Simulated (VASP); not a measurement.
# YCo (Cmcm) in VASP: single point with PBEsol

Aim: the single point of YCo with PBEsol.

Everything below comes from runs of VASP 6.6.1. Logs are shortened: lines on timing, memory, paths and dates and some standing lists are left out, and cuts for length are marked.

### Step 1. The cell of the first run

The structure is orthorhombic, space group Cmcm (No. 63). The conventional cell has a = 3.706 Å, b = 9.349 Å, c = 3.448 Å, α = 90.00°, β = 90.00°, γ = 90.00°. Y (site symmetry m2m) has 7 Co at 2.61 to 2.84 Å and 8 Y at 3.18 to 3.45 Å within 3.5 Å. Co (site symmetry m2m) has 2 Co at 1.99 Å and 6 Y at 2.61 to 2.67 Å within 2.7 Å.

### Step 2. Single point, PBEsol, collinear spin, ferrimagnetic start (14.93 Å³/atom)

INCAR

```
ALGO = Normal
EDIFF = 1E-6
ENCUT = 520
GGA = PS
ISIF = 2
ISMEAR = -1
ISPIN = 2
LASPH = True
LCHARG = False
LMAXMIX = 4
LORBIT = 11
LREAL = False
LWAVE = False
MAGMOM = -0.6 -0.6 2 2
NBANDS = 32
NELM = 150
PREC = Accurate
SIGMA = 0.03
```

KPOINTS

```
k-points
0
Gamma
  9 9 9
```

POSCAR

```
YCo
1.0
    1.8530534944     -4.6742544330      0.0000000000
    1.8530534944      4.6742544330      0.0000000000
    0.0000000000      0.0000000000      3.4475519762
Y Co
2 2
Direct
    0.1427775600      0.8572224400      0.7500000000
    0.8572224400      0.1427775600      0.2500000000
    0.4467931400      0.5532068600      0.7500000000
    0.5532068600      0.4467931400      0.2500000000
```

Potentials or basis: VASP PAW PBE potentials, release 64 (Y_sv, Co).

Started as:

```console
$ cat potpaw_PBE.64/Y_sv/POTCAR potpaw_PBE.64/Co/POTCAR > POTCAR
$ mpirun -np 1 vasp_std > vasp.out
```

OUTCAR:

```text
EDIFF = 1E-6
   ENCUT = 520
   GGA = PS
   ISIF = 2
   ISMEAR = -1
   ISPIN = 2
   LASPH = True
   LORBIT = 11
   LREAL = False
   NELM = 150
   PREC = Accurate

 ion  position               nearest neighbor table
   1  0.143  0.857  0.750-   3 2.61   3 2.61   4 2.67   4 2.67   4 2.67   4 2.67   3 2.84   2 3.18
                             2 3.18   2 3.23   2 3.23   2 3.23   2 3.23
   2  0.857  0.143  0.250-   4 2.61   4 2.61   3 2.67   3 2.67   3 2.67   3 2.67   4 2.84   1 3.18
                             1 3.18   1 3.23   1 3.23   1 3.23   1 3.23
   3  0.447  0.553  0.750-   4 1.99   4 1.99   1 2.61   1 2.61   2 2.67   2 2.67   2 2.67   2 2.67
                             1 2.84
   4  0.553  0.447  0.250-   3 1.99   3 1.99   2 2.61   2 2.61   1 2.67   1 2.67   1 2.67   1 2.67
                             2 2.84

  LATTYP: Found a base centered orthorhombic cell.
 ALAT       =     3.7061069888
 B/A-ratio  =     2.5224606020
 C/A-ratio  =     0.9302354159

  Lattice vectors:

 A1 = (   1.8530534944,  -4.6742544330,   0.0000000000)
 A2 = (   1.8530534944,   4.6742544330,   0.0000000000)
 A3 = (   0.0000000000,   0.0000000000,   3.4475519762)

Analysis of symmetry for initial positions (statically):
=====================================================================
 Subroutine PRICEL returns:
 Original cell was already a primitive cell.

 Routine SETGRP: Setting up the symmetry group for a
 base centered orthorhombic supercell.

 Subroutine GETGRP returns: Found  8 space group operations
 (whereof  4 operations were pure point group operations)
 out of a pool of  8 trial point group operations.

The static configuration has the point symmetry C_2h.
 The point group associated with its full space group is D_2h.

Analysis of symmetry for dynamics (positions and initial velocities):
=====================================================================
 Subroutine PRICEL returns:
 Original cell was already a primitive cell.

 Routine SETGRP: Setting up the symmetry group for a
 base centered orthorhombic supercell.

 Subroutine GETGRP returns: Found  8 space group operations
 (whereof  4 operations were pure point group operations)
 out of a pool of  8 trial point group operations.

The dynamic configuration has the point symmetry C_2h.
 The point group associated with its full space group is D_2h.

Analysis of structural, dynamic, and magnetic symmetry:
=====================================================================
 Subroutine PRICEL returns:
 Original cell was already a primitive cell.

 Routine SETGRP: Setting up the symmetry group for a
 base centered orthorhombic supercell.

 Subroutine GETGRP returns: Found  8 space group operations
 (whereof  4 operations were pure point group operations)
 out of a pool of  8 trial point group operations.

The overall configuration has the point symmetry C_2h.
 The point group associated with its full space group is D_2h.

 Subroutine INISYM returns: Found  8 space group operations
 (whereof  4 operations are pure point group operations),
 and found     1 'primitive' translations

----------------------------------------------------------------------------------------

                                     Primitive cell

  volume of cell :      59.7229

  direct lattice vectors                    reciprocal lattice vectors
     1.853053494 -4.674254433  0.000000000     0.269824914 -0.106968931  0.000000000
     1.853053494  4.674254433  0.000000000     0.269824914  0.106968931  0.000000000
     0.000000000  0.000000000  3.447551976     0.000000000  0.000000000  0.290060892

  length of vectors
     5.028166839  5.028166839  3.447551976     0.290254779  0.290254779  0.290060892

  position of ions in fractional coordinates (direct lattice)
     0.142777560  0.857222440  0.750000000
     0.857222440  0.142777560  0.250000000
     0.446793140  0.553206860  0.750000000
     0.553206860  0.446793140  0.250000000

  ion indices of the primitive-cell ions
   primitive index   ion index
                 1           1
                 2           2
                 3           3
                 4           4

[... 24 lines left out ...]
 Found    125 irreducible k-points:

 Following reciprocal coordinates:
            Coordinates               Weight
  0.000000  0.000000  0.000000      1.000000
  0.111111 -0.000000  0.000000      4.000000
  0.222222 -0.000000  0.000000      4.000000
  0.333333 -0.000000  0.000000      4.000000
  0.444444 -0.000000  0.000000      4.000000
  0.111111  0.111111  0.000000      2.000000
[... 16 lines left out ...]
 -0.333333  0.333333  0.000000      2.000000
  0.444444  0.444444  0.000000      2.000000
 [... further k-points ...]
   k-points           NKPTS =    125   k-points in BZ     NKDIM =    125   number of bands    NBANDS=     32
   number of dos      NEDOS =    301   number of ions     NIONS =      4
   total plane-waves  NPLWV =  44800
   dimension x,y,z NGX =    40 NGY =   40 NGZ =   28
   dimension x,y,z NGXF=    80 NGYF=   80 NGZF=   56
   ions per type =               2   2
   NGX,Y,Z   is equivalent  to a cutoff of  13.23, 13.23, 13.50 a.u.
   NGXF,Y,Z  is equivalent  to a cutoff of  26.45, 26.45, 27.00 a.u.
 SYSTEM =  unknown system
   PREC   = accura    normal or accurate (medium, high low for compatibility)
   ISTART =      0    job   : 0-new  1-cont  2-samecut
   ICHARG =      2    charge: 1-file 2-atom 10-const
   ISPIN  =      2    spin polarized calculation?
   LNONCOLLINEAR =      F non collinear calculations
   LSORBIT =      F    spin-orbit coupling
   LASPH  =      T    aspherical Exc in radial PAW
   ENCUT  =  520.0 eV  38.22 Ry    6.18 a.u.   9.35  9.35  6.41*2*pi/ulx,y,z
   NELM   =    150;   NELMIN=  2; NELMDL= -5     # of ELM steps
   EDIFF  = 0.1E-05   stopping-criterion for ELM
   LREAL  =      F    real-space projection
   EDIFFG = 0.1E-04   stopping-criterion for IOM
   NSW    =      0    number of steps for IOM
   IBRION =     -1    ionic relax: 0-MD 1-quasi-New 2-CG
   NFREE  =      0    steps in history (QN), initial steepest desc. (CG)
   ISIF   =      2    stress and relaxation
   ISYM   =      2    0-nonsym 1-usesym 2-fastsym
   POTIM  = 0.5000    time-step for ionic-motion
   TEBEG  =    0.0;   TEEND  =   0.0 temperature during run
   PSTRESS=    0.0 pullay stress
   NELECT =      40.0000    total number of electrons
   NUPDOWN=      -1.0000    fix difference up-down
   EMIN   =  10.00;   EMAX   =-10.00  energy-range for DOS
   EFERMI =   0.00;   METHOD = LEGACY
   ISMEAR =    -1;   SIGMA  =   0.03  broadening in eV -4-tet -1-fermi 0-gaus
   EFERMI_NEDOS =   21; number of points for ismear=-14 and -15
   IALGO  =     38    algorithm
   IMIX   =      4    mixing-type and parameters
     AMIX     =   0.40;   BMIX     =  1.00
     AMIX_MAG =   1.60;   BMIX_MAG =  1.00
  volume/ion in A,a.u.               =      14.93       100.76
  Fermi-wavevector in a.u.,A,eV,Ry     =   1.432345  2.706741 27.913898  2.051614
  Thomas-Fermi vector in A             =   2.551983
   LORBIT       =     11    0 simple, 1 ext, 2 COOP (PROOUT), +10 PAW based schemes
   GGA     = PS    functional components
   LHFCALC =     F    Hartree Fock is set to
   AEXX    =    0.0000 exact exchange contribution
   IVDW    =     0    specifies the selected vdW correction
   LEPSILON=     F    determine dielectric tensor
   LRPA    =     F    only Hartree local field effects (RPA)
 spin polarized calculation
  energy-cutoff  :      520.00
  volume of cell :       59.72
 maximum number of plane-waves:      1637
 NGX is ok and might be reduce to    40
   NGX = 19   NGY = 19   NGZ = 13

 number of electron      40.0000003 magnetization      -0.0002587

 number of electron      40.0000003 magnetization       0.0000761

 Free energy of the ion-electron system (eV)
  ---------------------------------------------------
  ext. energy  EPLUGINS =         0.00000000
  ---------------------------------------------------
  free energy    TOTEN  =       -27.83191348 eV

  energy without entropy =      -27.82461888  energy(sigma->0) =      -27.82826618

 E-fermi :   7.5950     XC(G=0): -12.4215

 val. band max:        7.5764166910   @ k =   0.2222   0.1111   0.3333
 cond. band min:       7.5970709924   @ k =   0.3333   0.1111   0.1111
 fundamental gap:      0.0206543014
 Fermi energy:         7.5949941541

 spin component 1

 k-point     1 :       0.0000    0.0000    0.0000
  band No.  band energies     occupation
      1     -33.8916      1.00000
      2     -33.6207      1.00000
      3     -14.6601      1.00000
      4     -14.0355      1.00000
      5     -14.0082      1.00000
      6     -13.7225      1.00000
[... 829 lines left out ...]
     31      14.3712      0.00000
     32      17.6475      0.00000

 [... further k-points ...]

 spin component 2

 k-point     1 :       0.0000    0.0000    0.0000
  band No.  band energies     occupation
      1     -33.8916      1.00000
      2     -33.6207      1.00000
      3     -14.6602      1.00000
      4     -14.0356      1.00000
      5     -14.0083      1.00000
      6     -13.7226      1.00000
[... 829 lines left out ...]
     31      14.3711      0.00000
     32      17.6475      0.00000

 [... further k-points ...]
[... 5 lines left out ...]
  --------------------------------------------------------------------------------------
  -------------------------------------------------------------------------------------
  Total       14.1084920     15.6311191     19.7800925      0.0000000      0.0000000      0.0000000
  in kB      378.4862043    419.3334743    530.6373044      0.0000000      0.0000000      0.0000000
  external PRESSURE =     442.8189943 kB  Pullay stress =       0.0000000 kB

 VOLUME and BASIS-vectors are now :
 -----------------------------------------------------------------------------
  energy-cutoff  :      520.00
  volume of cell :       59.72
      direct lattice vectors                 reciprocal lattice vectors
     1.853053494 -4.674254433  0.000000000     0.269824914 -0.106968931  0.000000000
     1.853053494  4.674254433  0.000000000     0.269824914  0.106968931  0.000000000
     0.000000000  0.000000000  3.447551976     0.000000000  0.000000000  0.290060892

 POSITION                                       TOTAL-FORCE (eV/Angst)
 -----------------------------------------------------------------------------------
      1.85305      3.33950      2.58566         0.000000     -1.713410      0.000000
      1.85305     -3.33950      0.86189         0.000000      1.713410     -0.000000
      1.85305      0.49740      2.58566         0.000000      3.068814      0.000000
      1.85305     -0.49740      0.86189         0.000000     -3.068814      0.000000
 -----------------------------------------------------------------------------------
    total drift:                               -0.000000     -0.000000     -0.000000

  FREE ENERGIE OF THE ION-ELECTRON SYSTEM (eV)
  ---------------------------------------------------
  free  energy   TOTEN  =       -27.8319134804 eV

  energy  without entropy=      -27.8246188779  energy(sigma->0) =      -27.82826618

 total charge

# of ion       s       p       d       f       tot
--------------------------------------------------
    1        2.343   6.551   1.440   0.078  10.412
    2        2.343   6.551   1.440   0.078  10.412
    3        0.699   0.558   7.617   0.000   8.873
    4        0.699   0.558   7.617   0.000   8.873
--------------------------------------------------
tot          6.083  14.218  18.113   0.155  38.570

 magnetization (x)

# of ion       s       p       d       f       tot
--------------------------------------------------
    1       -0.000  -0.000  -0.000  -0.000  -0.000
    2       -0.000  -0.000  -0.000  -0.000  -0.000
    3        0.000  -0.000   0.000   0.000   0.000
    4        0.000  -0.000   0.000   0.000   0.000
--------------------------------------------------
tot         -0.000  -0.000   0.000  -0.000   0.000
```

Wall time 14 min (1 thread of AMD EPYC (Zen 4), shared host); peak memory 0.48 GiB.

Results:

```yaml
Free_energy: -27.8319 eV
Pressure: 44.3 GPa
Largest_force: 3.069 eV/Å
Band_gap_on_the_k_mesh: zero (filled and empty bands overlap)
Net_moment: 0.00 μB per cell
Valence_electrons_inside_the_program's_atomic_spheres: Y 10.41; Co 8.87
```

Forces on the atoms (eV/Å):
```
Y    0.000 -1.713  0.000
Y    0.000  1.713  0.000
Co   0.000  3.069  0.000
Co   0.000 -3.069  0.000
```

Levels at points of the mesh, in eV from the Fermi level:
Spin up:
```tsv
k point	band 16	band 17	band 18	band 19	band 20	band 21	band 22	band 23	band 24	band 25
(0.00, 0.00, 0.00)	-1.30	-1.17	-1.15	-1.00	-0.58	1.44	1.86	1.89	2.27	2.39
```
Spin down:
```
           k point  band 16  band 17  band 18  band 19  band 20  band 21  band 22  band 23  band 24  band 25
(0.00, 0.00, 0.00)    -1.30    -1.17    -1.15    -1.00    -0.58     1.44     1.86     1.89     2.27     2.39
```

Caveat: the stress differs along the axes, from 38 to 53 GPa; the moments typed at the start vanished in this run; the PAW data sets were made with another functional, which shifts forces and pressure a little.

The gap in the log of VASP goes by the Fermi energy; the results here count the filled bands.